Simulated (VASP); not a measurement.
# Na2Au (d3) (I4/mcm) in VASP: relaxation of cell and atoms with PBEsol+D3(BJ)

Aim: the relaxation of cell and atoms of Na2Au (d3) with PBEsol+D3(BJ).

Program: VASP 6.6.1. These are calculated values, not measurements. Logs are shortened: lines on timing, memory, paths and dates and some standing lists are left out, and cuts for length are marked.

## Step 1: The cell of the first run

It takes space group I4/mcm (No. 140, tetragonal). Conventional cell: a = 7.417 Å, b = 7.417 Å, c = 5.522 Å, α = 90.00°, β = 90.00°, γ = 90.00°. Na (site symmetry m2m) has 4 Au at 3.12 Å and 11 Na at 3.31 to 3.95 Å within 4.1 Å. Within 3.6 Å of Au (site symmetry 422) lie 2 Au at 2.76 Å and 8 Na at 3.12 Å.

## Step 2: Relaxation of cell and atoms, PBEsol+D3(BJ), target pressure 0.83 GPa, at which the enthalpy is minimised

File INCAR:

```
  PREC = Accurate
  ENCUT = 600
  EDIFF = 1E-6
  ISMEAR = 0
  SIGMA = 0.1
  LREAL = F
  LASPH = T
  NELM = 100
  ALGO = Normal
  ISIF = 3
  LWAVE = F
  LCHARG = F
  GGA = PS
  IVDW = 12
  IBRION = 2
  NSW = 100
  EDIFFG = -0.002
  PSTRESS = 8.299999999999999
```

File KPOINTS:

```
regular mesh
0
Gamma
  8 8 8
```

File POSCAR:

```
Na2Au
1.0
   -3.7085000000      3.7085000000      2.7610000000
    3.7085000000     -3.7085000000      2.7610000000
    3.7085000000      3.7085000000     -2.7610000000
Na Au
4 2
Direct
    0.6580000000      0.1580000000      0.8160000000
    0.1580000000      0.3420000000      0.5000000000
    0.3420000000      0.8420000000      0.1840000000
    0.8420000000      0.6580000000      0.5000000000
    0.2500000000      0.2500000000      0.0000000000
    0.7500000000      0.7500000000      0.0000000000
```

Potentials or basis: VASP PAW PBE potentials, release 64 (Na_pv, Au).

On the command line:

```
$ cat potpaw_PBE.64/Na_pv/POTCAR potpaw_PBE.64/Au/POTCAR > POTCAR
$ mpirun -np 1 vasp_std > vasp.out
```

OUTCAR:

```text
PREC = Accurate
   ENCUT = 600
   EDIFF = 1E-6
   ISMEAR = 0
   LREAL = F
   LASPH = T
   NELM = 100
   ISIF = 3
   GGA = PS
   IVDW = 12
   IBRION = 2
   NSW = 100
   EDIFFG = -0.002
   PSTRESS = 8.299999999999999
 IVDW          = 12

 ion  position               nearest neighbor table
   1  0.658  0.158  0.816-   5 3.12   6 3.12   5 3.12   6 3.12
   2  0.158  0.342  0.500-   6 3.12   5 3.12   5 3.12   6 3.12
   3  0.342  0.842  0.184-   5 3.12   6 3.12   5 3.12   6 3.12
   4  0.842  0.658  0.500-   5 3.12   6 3.12   6 3.12   5 3.12
   5  0.250  0.250  0.000-   6 2.76   6 2.76   1 3.12   2 3.12   3 3.12   4 3.12   2 3.12   4 3.12
                             1 3.12   3 3.12
   6  0.750  0.750  0.000-   5 2.76   5 2.76   1 3.12   3 3.12   4 3.12   3 3.12   4 3.12   1 3.12
                             2 3.12   2 3.12

  LATTYP: Found a body centered tetragonal cell.
 ALAT       =     7.4170000000
 C/A-ratio  =     0.7445058649

  Lattice vectors:

 A1 = (  -3.7085000000,   3.7085000000,   2.7610000000)
 A2 = (   3.7085000000,  -3.7085000000,   2.7610000000)
 A3 = (   3.7085000000,   3.7085000000,  -2.7610000000)

Analysis of symmetry for initial positions (statically):
=====================================================================
 Subroutine PRICEL returns:
 Original cell was already a primitive cell.

 Routine SETGRP: Setting up the symmetry group for a
 body centered tetragonal supercell.

 Subroutine GETGRP returns: Found 16 space group operations
 (whereof  8 operations were pure point group operations)
 out of a pool of 16 trial point group operations.

The static configuration has the point symmetry C_4h.
 The point group associated with its full space group is D_4h.

Analysis of symmetry for dynamics (positions and initial velocities):
=====================================================================
 Subroutine PRICEL returns:
 Original cell was already a primitive cell.

 Routine SETGRP: Setting up the symmetry group for a
 body centered tetragonal supercell.

 Subroutine GETGRP returns: Found 16 space group operations
 (whereof  8 operations were pure point group operations)
 out of a pool of 16 trial point group operations.

The dynamic configuration has the point symmetry C_4h.
 The point group associated with its full space group is D_4h.

 Subroutine INISYM returns: Found 16 space group operations
 (whereof  8 operations are pure point group operations),
 and found     1 'primitive' translations

----------------------------------------------------------------------------------------

                                     Primitive cell

  volume of cell :     151.8878

  direct lattice vectors                    reciprocal lattice vectors
    -3.708500000  3.708500000  2.761000000     0.000000000  0.134825401  0.181093807
     3.708500000 -3.708500000  2.761000000     0.134825401  0.000000000  0.181093807
     3.708500000  3.708500000 -2.761000000     0.134825401  0.134825401  0.000000000

  length of vectors
     5.926977771  5.926977771  5.926977771     0.225771689  0.225771689  0.190671911

  position of ions in fractional coordinates (direct lattice)
     0.658000000  0.158000000  0.816000000
     0.158000000  0.342000000  0.500000000
     0.342000000  0.842000000  0.184000000
     0.842000000  0.658000000  0.500000000
     0.250000000  0.250000000  0.000000000
     0.750000000  0.750000000  0.000000000

  ion indices of the primitive-cell ions
   primitive index   ion index
                 1           1
                 2           2
                 3           3
                 4           4
                 5           5
                 6           6

----------------------------------------------------------------------------------------

 KPOINTS: regular mesh

Automatic generation of k-mesh.
 Grid dimensions read from file:
 generate k-points for:    8    8    8

 Generating k-lattice:

  Cartesian coordinates                     Fractional coordinates (reciprocal lattice)
     0.000000000  0.016853175  0.022636726     0.125000000  0.000000000  0.000000000
     0.016853175  0.000000000  0.022636726     0.000000000  0.125000000  0.000000000
     0.016853175  0.016853175  0.000000000     0.000000000  0.000000000  0.125000000

  Length of vectors
     0.028221461  0.028221461  0.023833989

  Shift w.r.t. Gamma in fractional coordinates (k-lattice)
     0.000000000  0.000000000  0.000000000

 Subroutine IBZKPT returns following result:
 ===========================================

 Found     59 irreducible k-points:

 Following reciprocal coordinates:
            Coordinates               Weight
  0.000000  0.000000  0.000000      1.000000
  0.125000 -0.000000  0.000000      8.000000
  0.250000 -0.000000  0.000000      8.000000
  0.375000 -0.000000  0.000000      8.000000
  0.500000 -0.000000  0.000000      4.000000
  0.125000  0.125000  0.000000      8.000000
[... 16 lines left out ...]
  0.250000  0.125000  0.125000     16.000000
  0.375000  0.125000  0.125000      8.000000
 [... further k-points ...]
   k-points           NKPTS =     59   k-points in BZ     NKDIM =     59   number of bands    NBANDS=     30
   number of dos      NEDOS =    301   number of ions     NIONS =      6
   total plane-waves  NPLWV = 110592
   dimension x,y,z NGX =    48 NGY =   48 NGZ =   48
   dimension x,y,z NGXF=    96 NGYF=   96 NGZF=   96
   ions per type =               4   2
   NGX,Y,Z   is equivalent  to a cutoff of  13.46, 13.46, 13.46 a.u.
   NGXF,Y,Z  is equivalent  to a cutoff of  26.93, 26.93, 26.93 a.u.
 SYSTEM =  unknown system
   PREC   = accura    normal or accurate (medium, high low for compatibility)
   ISTART =      0    job   : 0-new  1-cont  2-samecut
   ICHARG =      2    charge: 1-file 2-atom 10-const
   ISPIN  =      1    spin polarized calculation?
   LNONCOLLINEAR =      F non collinear calculations
   LSORBIT =      F    spin-orbit coupling
   LASPH  =      T    aspherical Exc in radial PAW
   ENCUT  =  600.0 eV  44.10 Ry    6.64 a.u.  11.84 11.84 11.84*2*pi/ulx,y,z
   NELM   =    100;   NELMIN=  2; NELMDL= -5     # of ELM steps
   EDIFF  = 0.1E-05   stopping-criterion for ELM
   LREAL  =      F    real-space projection
   EDIFFG = -.2E-02   stopping-criterion for IOM
   NSW    =    100    number of steps for IOM
   IBRION =      2    ionic relax: 0-MD 1-quasi-New 2-CG
   NFREE  =      1    steps in history (QN), initial steepest desc. (CG)
   ISIF   =      3    stress and relaxation
   ISYM   =      2    0-nonsym 1-usesym 2-fastsym
   POTIM  = 0.5000    time-step for ionic-motion
   TEBEG  =    0.0;   TEEND  =   0.0 temperature during run
   PSTRESS=    8.3 pullay stress
   NELECT =      50.0000    total number of electrons
   NUPDOWN=      -1.0000    fix difference up-down
   EMIN   =  10.00;   EMAX   =-10.00  energy-range for DOS
   EFERMI =   0.00;   METHOD = LEGACY
   ISMEAR =     0;   SIGMA  =   0.10  broadening in eV -4-tet -1-fermi 0-gaus
   EFERMI_NEDOS =   21; number of points for ismear=-14 and -15
   IALGO  =     38    algorithm
   IMIX   =      4    mixing-type and parameters
     AMIX     =   0.40;   BMIX     =  1.00
     AMIX_MAG =   1.60;   BMIX_MAG =  1.00
  volume/ion in A,a.u.               =      25.31       170.83
  Fermi-wavevector in a.u.,A,eV,Ry     =   1.130378  2.136105 17.384916  1.277755
  Thomas-Fermi vector in A             =   2.267075
   LORBIT       =      0    0 simple, 1 ext, 2 COOP (PROOUT), +10 PAW based schemes
   GGA     = PS    functional components
   LHFCALC =     F    Hartree Fock is set to
   AEXX    =    0.0000 exact exchange contribution
   IVDW    =    12    specifies the selected vdW correction
   LEPSILON=     F    determine dielectric tensor
   LRPA    =     F    only Hartree local field effects (RPA)
 conjugate gradient relaxation of ions
 non-spin polarized calculation
 Gauss-broadening in eV      SIGMA  =   0.10
  energy-cutoff  :      600.00
  volume of cell :      151.89
 maximum number of plane-waves:      5090
   NGX = 23   NGY = 23   NGZ = 23

--------------------------------------- Ionic step        1  -------------------------------------------

 number of electron      50.0000006 magnetization

 Free energy of the ion-electron system (eV)
  ---------------------------------------------------
  ext. energy  EPLUGINS =         0.00000000
  ---------------------------------------------------
  free energy    TOTEN  =       -14.67320317 eV

  energy without entropy =      -14.65879940  energy(sigma->0) =      -14.66600128

------------------------ aborting loop because EDIFF is reached ----------------------------------------

 Edisp (eV)   -1.65176

 E8    (eV) :    -1.1491

  FORCE on cell =-STRESS in cart. coord.  units (eV):
  Direction    XX          YY          ZZ          XY          YZ          ZX
  --------------------------------------------------------------------------------------
  -------------------------------------------------------------------------------------
  Total      -2.84878    -2.84878    -2.57401     0.00000     0.00000     0.00000
  in kB     -30.05012   -30.05012   -27.15176     0.00000     0.00000     0.00000
  external pressure =      -37.38 kB  Pullay stress =        8.30 kB
[... 113 lines left out ...]
  FREE ENERGIE OF THE ION-ELECTRON SYSTEM (eV)
  ---------------------------------------------------
  free  energy   TOTEN  =       -16.4859116156 eV

  energy  without entropy=      -16.4722109072  energy(sigma->0) =      -16.47906126

  enthalpy is  TOTEN    =       -15.7884110131 eV   P V=        0.6975006024

[... ionic steps 4 to 24 ...]

--------------------------------------- Ionic step       25  -------------------------------------------

 number of electron      49.9999988 magnetization

------------------------ aborting loop because EDIFF is reached ----------------------------------------

 Edisp (eV)   -1.89291

 E8    (eV) :    -1.3179
[... 81 lines left out ...]
  enthalpy is  TOTEN    =       -15.8467843655 eV   P V=        0.6906062966

--------------------------------------- Ionic step       27  -------------------------------------------

 number of electron      49.9999988 magnetization

 Free energy of the ion-electron system (eV)
  ---------------------------------------------------
  ext. energy  EPLUGINS =         0.00000000
  ---------------------------------------------------
  free energy    TOTEN  =       -14.64417530 eV

  energy without entropy =      -14.63488713  energy(sigma->0) =      -14.63953122

 E-fermi :   3.3885     XC(G=0):  -8.9741

 val. band max:        3.3861353082   @ k =   0.1250  -0.0000   0.0000
 cond. band min:       3.3974112924   @ k =   0.5000   0.5000   0.5000
 fundamental gap:      0.0112759843
 Fermi energy:         3.3885433561

 k-point     1 :       0.0000    0.0000    0.0000
  band No.  band energies     occupation
      1     -20.8604      2.00000
      2     -20.8535      2.00000
      3     -20.8513      2.00000
      4     -20.8513      2.00000
      5     -20.8107      2.00000
      6     -20.8107      2.00000
[... 781 lines left out ...]
     29       7.4541      0.00000
     30       7.4541      0.00000

 [... further k-points ...]

------------------------ aborting loop because EDIFF is reached ----------------------------------------

 Edisp (eV)   -1.89318

 E8    (eV) :    -1.3181

  FORCE on cell =-STRESS in cart. coord.  units (eV):
  Direction    XX          YY          ZZ          XY          YZ          ZX
  --------------------------------------------------------------------------------------
  -------------------------------------------------------------------------------------
  Total       0.68099     0.68099     0.67878     0.00000     0.00000     0.00000
  in kB       8.18493     8.18493     8.15835     0.00000     0.00000     0.00000
  external pressure =       -0.12 kB  Pullay stress =        8.30 kB
[... 21 lines left out ...]
  FREE ENERGIE OF THE ION-ELECTRON SYSTEM (eV)
  ---------------------------------------------------
  free  energy   TOTEN  =       -16.5373514386 eV

  energy  without entropy=      -16.5280632725  energy(sigma->0) =      -16.53270736

  enthalpy is  TOTEN    =       -15.8467856566 eV   P V=        0.6905657820

 reached required accuracy - stopping structural energy minimisation
```

Run time: 70 min. Hardware: 1 thread of Intel Xeon Platinum 8259CL at 2.50GHz (Skylake/Cascade Lake), shared host; peak memory 0.54 GiB.

What came out:

```
Free energy                                            : -16.5374 eV
Relaxed volume                                         : 22.22 Å³/atom
Relaxed cell                                           : a = 5.644 Å, b = 5.644 Å, c = 5.644 Å, α = 103.58°, β = 103.58°, γ = 122.04°
Space group after relaxing (to 0.05 Å)                 : I4/mcm (No. 140)
Energy change on relaxing (the enthalpy is what falls) : -35.4 meV/atom
Ionic steps                                            : 27
Pressure after relaxing                                : 0.8 GPa
Band gap on the k mesh                                 : zero (band 25 reaches 4.60 eV, above the bottom of band 26 at 2.43 eV)
Dispersion energy per atom                             : -0.316 eV
```

Step by step:
```
step  energy change (eV)  largest force (eV/Å)  pressure (GPa)  volume (Å³)
   1              0.0000                0.2809           -2.91       151.89
   2             -0.1590                0.2000           -0.48       139.27
   3             -0.1610                0.1576            0.79       134.64
   4             -0.1577                0.1506            1.00       133.92
   5             -0.1850                0.1237            0.98       132.92
   6             -0.1933                0.0782            1.09       131.29
   7             -0.1942                0.0820            1.10       131.42
   8             -0.2017                0.0759            0.83       132.35
   9             -0.2097                0.0679            0.49       133.68
  10             -0.2114                0.0546            0.55       133.69
  11             -0.2139                0.0211            0.69       133.72
  12             -0.2142                0.0096            0.73       133.73
  13             -0.2130                0.0072            0.79       133.46
  14             -0.2112                0.0034            0.87       133.08
  15             -0.2114                0.0042            0.87       133.12
  16             -0.2119                0.0042            0.85       133.21
  17             -0.2120                0.0042            0.81       133.23
  18             -0.2119                0.0046            0.84       133.22
  19             -0.2120                0.0037            0.84       133.22
  20             -0.2120                0.0036            0.84       133.23
  21             -0.2120                0.0027            0.84       133.24
  22             -0.2122                0.0027            0.81       133.27
  23             -0.2126                0.0003            0.79       133.34
  24             -0.2124                0.0025            0.84       133.30
  25             -0.2125                0.0011            0.79       133.32
  26             -0.2124                0.0028            0.81       133.31
  27             -0.2124                0.0005            0.82       133.30
```

Final structure:
```xyz
6
Lattice="-3.4911 3.4911 2.7344 3.4911 -3.4911 2.7344 3.4911 3.4911 -2.7344" Properties=species:S:1:pos:R:3 pbc="T T T"
Na    1.1624    4.6535    0.0000
Na    2.3287    1.1624    0.0000
Na    2.3287   -1.1624    2.7344
Na    1.1624    2.3287    2.7344
Au    0.0000    0.0000    1.3672
Au    0.0000    0.0000    4.1016
```

Caveat: the cell is relaxed towards a set pressure, so the enthalpy falls and the energy may rise; the PAW data sets were made with another functional, which shifts forces and pressure a little; spin-orbit coupling is left out, which moves the levels of the heavy elements; pairwise dispersion overbinds metals, which lowers pressure and volume.
